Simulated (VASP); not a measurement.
# ErH4 (I4/m) in VASP: further runs

ErH4 is run at these levels: PBE; tasks: single point, relaxation of cell and atoms.

All numbers are computed with VASP 6.6.1; they aren't measurements. Logs are shortened: lines on timing, memory, paths and dates and some standing lists are left out, and cuts for length are marked.

## (1) The cell of the first run

It takes space group I4/m (No. 87, tetragonal). Conventional cell: a = 5.477 Å, b = 5.477 Å, c = 3.442 Å, α = 90.00°, β = 90.00°, γ = 90.00°. Er (site symmetry 4/m) has 12 H at 2.43 to 2.45 Å within 3.2 Å. H (site symmetry m) has 9 H at 2.42 to 2.49 Å and 3 Er at 2.43 to 2.45 Å within 3.2 Å.

The cell was built from a structure type or drawn by symmetry, and may not be a known phase.

## (2) Single point, PBE

File INCAR:

```
  PREC = Accurate
  ENCUT = 500
  EDIFF = 1E-6
  ISMEAR = 0
  SIGMA = 0.1
  LREAL = False
  LASPH = True
  NELM = 200
  ALGO = Normal
  ISIF = 2
  LWAVE = False
  LCHARG = False
  GGA = PE
  NBANDS = 14
  GGA_COMPAT = False
  LMAXMIX = 6
```

File KPOINTS:

```
regular mesh
0
Gamma
  6 6 6
```

File POSCAR:

```
ErH4
1.0
   -2.7383165000      2.7383165000      1.7208667100
    2.7383165000     -2.7383165000      1.7208667100
    2.7383165000      2.7383165000     -1.7208667100
Er H
1 4
Direct
    0.0000000000      0.0000000000      0.0000000000
    0.6024294600      0.2031955000      0.8056249600
    0.3975705400      0.7968045000      0.1943750400
    0.2031955000      0.3975705400      0.6007660500
    0.7968045000      0.6024294600      0.3992339500
```

Potentials or basis: VASP PAW PBE potentials, release 64 (Er_3, H), 4f in core.

The run is started by

```bash
$ cat potpaw_PBE.64/Er_3/POTCAR potpaw_PBE.64/H/POTCAR > POTCAR
$ mpirun -np 1 vasp_std > vasp.out
```

OUTCAR:

```text
PREC = Accurate
   ENCUT = 500
   EDIFF = 1E-6
   ISMEAR = 0
   LREAL = False
   LASPH = True
   NELM = 200
   ISIF = 2
   GGA = PE

 ion  position               nearest neighbor table
   1  0.000  0.000  0.000-
   2  0.602  0.203  0.806-
   3  0.398  0.797  0.194-
   4  0.203  0.398  0.601-
   5  0.797  0.602  0.399-

  LATTYP: Found a body centered tetragonal cell.
 ALAT       =     5.4766330000
 C/A-ratio  =     0.6284396672

  Lattice vectors:

 A1 = (  -2.7383165000,   2.7383165000,   1.7208667100)
 A2 = (   2.7383165000,  -2.7383165000,   1.7208667100)
 A3 = (   2.7383165000,   2.7383165000,  -1.7208667100)

Analysis of symmetry for initial positions (statically):
=====================================================================
 Subroutine PRICEL returns:
 Original cell was already a primitive cell.

 Routine SETGRP: Setting up the symmetry group for a
 body centered tetragonal supercell.

 Subroutine GETGRP returns: Found  8 space group operations
 (whereof  8 operations were pure point group operations)
 out of a pool of 16 trial point group operations.

The static configuration has the point symmetry C_4h.

Analysis of symmetry for dynamics (positions and initial velocities):
=====================================================================
 Subroutine PRICEL returns:
 Original cell was already a primitive cell.

 Routine SETGRP: Setting up the symmetry group for a
 body centered tetragonal supercell.

 Subroutine GETGRP returns: Found  8 space group operations
 (whereof  8 operations were pure point group operations)
 out of a pool of 16 trial point group operations.

The dynamic configuration has the point symmetry C_4h.

 Subroutine INISYM returns: Found  8 space group operations
 (whereof  8 operations are pure point group operations),
 and found     1 'primitive' translations

----------------------------------------------------------------------------------------

                                     Primitive cell

  volume of cell :      51.6148

  direct lattice vectors                    reciprocal lattice vectors
    -2.738316500  2.738316500  1.720866710     0.000000000  0.182593940  0.290551265
     2.738316500 -2.738316500  1.720866710     0.182593940  0.000000000  0.290551265
     2.738316500  2.738316500 -1.720866710     0.182593940  0.182593940  0.000000000

  length of vectors
     4.237704183  4.237704183  4.237704183     0.343162622  0.343162622  0.258226827

  position of ions in fractional coordinates (direct lattice)
     0.000000000  0.000000000  0.000000000
     0.602429460  0.203195500  0.805624960
     0.397570540  0.796804500  0.194375040
     0.203195500  0.397570540  0.600766050
     0.796804500  0.602429460  0.399233950

  ion indices of the primitive-cell ions
   primitive index   ion index
                 1           1
                 2           2
                 3           3
                 4           4
                 5           5

----------------------------------------------------------------------------------------

 KPOINTS: regular mesh

Automatic generation of k-mesh.
 Grid dimensions read from file:
 generate k-points for:    6    6    6

 Generating k-lattice:

  Cartesian coordinates                     Fractional coordinates (reciprocal lattice)
     0.000000000  0.030432323  0.048425211     0.166666667  0.000000000  0.000000000
     0.030432323  0.000000000  0.048425211     0.000000000  0.166666667  0.000000000
     0.030432323  0.030432323  0.000000000     0.000000000  0.000000000  0.166666667

  Length of vectors
     0.057193770  0.057193770  0.043037805

  Shift w.r.t. Gamma in fractional coordinates (k-lattice)
     0.000000000  0.000000000  0.000000000

 Subroutine IBZKPT returns following result:
 ===========================================

 Found     36 irreducible k-points:

 Following reciprocal coordinates:
            Coordinates               Weight
  0.000000  0.000000  0.000000      1.000000
  0.166667  0.000000  0.000000      8.000000
  0.333333  0.000000 -0.000000      8.000000
  0.500000  0.000000  0.000000      4.000000
  0.166667  0.166667 -0.000000      8.000000
  0.333333  0.166667 -0.000000      8.000000
[... 16 lines left out ...]
 -0.333333  0.333333 -0.166667      4.000000
 -0.166667  0.333333  0.166667      8.000000
 [... further k-points ...]
   k-points           NKPTS =     36   k-points in BZ     NKDIM =     36   number of bands    NBANDS=     14
   number of dos      NEDOS =    301   number of ions     NIONS =      5
   total plane-waves  NPLWV =  32768
   dimension x,y,z NGX =    32 NGY =   32 NGZ =   32
   dimension x,y,z NGXF=    64 NGYF=   64 NGZF=   64
   ions per type =               1   4
   NGX,Y,Z   is equivalent  to a cutoff of  12.55, 12.55, 12.55 a.u.
   NGXF,Y,Z  is equivalent  to a cutoff of  25.11, 25.11, 25.11 a.u.
 SYSTEM =  unknown system
   PREC   = accura    normal or accurate (medium, high low for compatibility)
   ISTART =      0    job   : 0-new  1-cont  2-samecut
   ICHARG =      2    charge: 1-file 2-atom 10-const
   ISPIN  =      1    spin polarized calculation?
   LNONCOLLINEAR =      F non collinear calculations
   LSORBIT =      F    spin-orbit coupling
   LASPH  =      T    aspherical Exc in radial PAW
   ENCUT  =  500.0 eV  36.75 Ry    6.06 a.u.   7.73  7.73  7.73*2*pi/ulx,y,z
   NELM   =    200;   NELMIN=  2; NELMDL= -5     # of ELM steps
   EDIFF  = 0.1E-05   stopping-criterion for ELM
   LREAL  =      F    real-space projection
   EDIFFG = 0.1E-04   stopping-criterion for IOM
   NSW    =      0    number of steps for IOM
   IBRION =     -1    ionic relax: 0-MD 1-quasi-New 2-CG
   NFREE  =      0    steps in history (QN), initial steepest desc. (CG)
   ISIF   =      2    stress and relaxation
   ISYM   =      2    0-nonsym 1-usesym 2-fastsym
   POTIM  = 0.5000    time-step for ionic-motion
   TEBEG  =    0.0;   TEEND  =   0.0 temperature during run
   PSTRESS=    0.0 pullay stress
   NELECT =      13.0000    total number of electrons
   NUPDOWN=      -1.0000    fix difference up-down
   EMIN   =  10.00;   EMAX   =-10.00  energy-range for DOS
   EFERMI =   0.00;   METHOD = LEGACY
   ISMEAR =     0;   SIGMA  =   0.10  broadening in eV -4-tet -1-fermi 0-gaus
   EFERMI_NEDOS =   21; number of points for ismear=-14 and -15
   IALGO  =     38    algorithm
   IMIX   =      4    mixing-type and parameters
     AMIX     =   0.40;   BMIX     =  1.00
     AMIX_MAG =   1.60;   BMIX_MAG =  1.00
  volume/ion in A,a.u.               =      10.32        69.66
  Fermi-wavevector in a.u.,A,eV,Ry     =   1.033866  1.953724 14.542993  1.068880
  Thomas-Fermi vector in A             =   2.168134
   LORBIT       =      0    0 simple, 1 ext, 2 COOP (PROOUT), +10 PAW based schemes
   GGA     = PE    functional components
   LHFCALC =     F    Hartree Fock is set to
   AEXX    =    0.0000 exact exchange contribution
   IVDW    =     0    specifies the selected vdW correction
   LEPSILON=     F    determine dielectric tensor
   LRPA    =     F    only Hartree local field effects (RPA)
 non-spin polarized calculation
 Gauss-broadening in eV      SIGMA  =   0.10
  energy-cutoff  :      500.00
  volume of cell :       51.61
 maximum number of plane-waves:      1330
   NGX = 15   NGY = 15   NGZ = 15

 number of electron      13.0000001 magnetization

 Free energy of the ion-electron system (eV)
  ---------------------------------------------------
  ext. energy  EPLUGINS =         0.00000000
  ---------------------------------------------------
  free energy    TOTEN  =       -17.58139558 eV

  energy without entropy =      -17.56671642  energy(sigma->0) =      -17.57405600

 E-fermi :   0.0388     XC(G=0):  -9.3099

 val. band max:        0.0286441125   @ k =  -0.3333   0.3333  -0.1667
 cond. band min:       0.0450030533   @ k =   0.3333   0.3333   0.1667
 fundamental gap:      0.0163589407
 Fermi energy:         0.0387902603

 k-point     1 :       0.0000    0.0000    0.0000
  band No.  band energies     occupation
      1     -23.7946      2.00000
      2     -23.7946      2.00000
      3     -23.6089      2.00000
      4      -6.7925      2.00000
      5      -1.2971      2.00000
      6       0.7819      0.00000
      7       0.7819      0.00000
      8       1.8610      0.00000
      9       4.6593      0.00000
     10       4.6593      0.00000
     11       4.7478      0.00000
     12       7.1213      0.00000
     13      10.3053      0.00000
     14      10.6789      0.00000

 k-point     2 :       0.1667    0.0000    0.0000
  band No.  band energies     occupation
      1     -23.7939      2.00000
      2     -23.7924      2.00000
      3     -23.7085      2.00000
      4      -6.2264      2.00000
      5      -1.3688      2.00000
      6      -0.2088      1.99954
      7       0.3165      0.00009
      8       2.7758      0.00000
      9       4.3649      0.00000
     10       5.2822      0.00000
     11       5.4182      0.00000
     12       6.4226      0.00000
     13       9.5537      0.00000
     14      10.7565      0.00000
[... 343 lines left out ...]
      1     -23.8590      2.00000
      2     -23.8103      2.00000
      3     -23.6172      2.00000
      4      -5.3299      2.00000
      5      -2.6969      2.00000
      6      -0.6758      2.00000
      7       0.0286      1.11410
      8       4.1262      0.00000
      9       4.6764      0.00000
     10       5.4828      0.00000
     11       5.6089      0.00000
     12       6.6566      0.00000
     13       8.9485      0.00000
     14      10.0716      0.00000

 k-point    24 :      -0.1667    0.3333    0.1667
  band No.  band energies     occupation
      1     -23.8263      2.00000
      2     -23.8212      2.00000
      3     -23.7128      2.00000
      4      -5.1010      2.00000
      5      -2.0753      2.00000
      6      -1.3443      2.00000
      7       0.0456      0.92292
      8       3.8741      0.00000
      9       4.2828      0.00000
     10       5.7733      0.00000
     11       6.1623      0.00000
     12       6.7707      0.00000
     13       7.7078      0.00000
     14      10.6908      0.00000

 [... further k-points ...]

------------------------ aborting loop because EDIFF is reached ----------------------------------------

  FORCE on cell =-STRESS in cart. coord.  units (eV):
  Direction    XX          YY          ZZ          XY          YZ          ZX
  --------------------------------------------------------------------------------------
  -------------------------------------------------------------------------------------
  Total       -5.3673218     -5.3673218     -2.3582377      0.0000000      0.0000000      0.0000000
  in kB     -166.6071761   -166.6071761    -73.2021169      0.0000007      0.0000000      0.0000000
  external PRESSURE =    -135.4721563 kB  Pullay stress =       0.0000000 kB

 VOLUME and BASIS-vectors are now :
 -----------------------------------------------------------------------------
  energy-cutoff  :      500.00
  volume of cell :       51.61
      direct lattice vectors                 reciprocal lattice vectors
    -2.738316500  2.738316500  1.720866710     0.000000000  0.182593940  0.290551265
     2.738316500 -2.738316500  1.720866710     0.182593940  0.000000000  0.290551265
     2.738316500  2.738316500 -1.720866710     0.182593940  0.182593940  0.000000000

 POSITION                                       TOTAL-FORCE (eV/Angst)
 -----------------------------------------------------------------------------------
      0.00000      0.00000      0.00000        -0.000000     -0.000000     -0.000000
      1.11283      3.29929      0.00000         0.498250      0.038844     -0.000000
      1.62549     -0.56097      1.72087        -0.498250     -0.038844      0.000000
      2.17735      1.11283     -0.00000        -0.038844      0.498250     -0.000000
      0.56097      1.62549      1.72087         0.038844     -0.498250      0.000000
 -----------------------------------------------------------------------------------
    total drift:                                0.000000      0.000000      0.000000

  FREE ENERGIE OF THE ION-ELECTRON SYSTEM (eV)
  ---------------------------------------------------
  free  energy   TOTEN  =       -17.5813955832 eV

  energy  without entropy=      -17.5667164202  energy(sigma->0) =      -17.57405600
```

Wall time 11 s (1 thread of Intel Xeon 6975P-C (Granite Rapids), shared host); peak memory 0.18 GiB.

Results:

| Item | Value |
| --- | --- |
| Free energy | -17.5814 eV |
| Pressure | -13.5 GPa |
| Largest force | 0.500 eV/Å |
| Band gap on the k mesh | zero (an odd number of electrons rules out a gap without spin polarisation) |

Forces in eV/Å, atoms in the order of the input:
```
Er   0.000  0.000  0.000
H    0.498  0.039  0.000
H   -0.498 -0.039  0.000
H   -0.039  0.498  0.000
H    0.039 -0.498  0.000
```

Levels at points of the mesh, in eV from the Fermi level:
```csv
k point,band 5,band 6,band 7,band 8,band 9,band 10
"(0.00, 0.00, 0.00)",-1.34,0.74,0.74,1.82,4.62,4.62
"(0.50, 0.00, 0.00)",-2.72,-2.25,0.36,3.38,4.41,4.74
"(0.50, 0.50, 0.00)",-4.12,-0.19,1.22,2.25,4.30,5.44
"(0.50, 0.50, 0.50)",-2.33,-2.33,-2.21,5.37,5.56,5.74
```

Caveat: the cell stands under tension; spin-orbit coupling is left out, which moves the levels of the heavy elements; the 4f electrons are frozen in the core, so they carry no moment and show no levels.

[end of part 1 of 2]
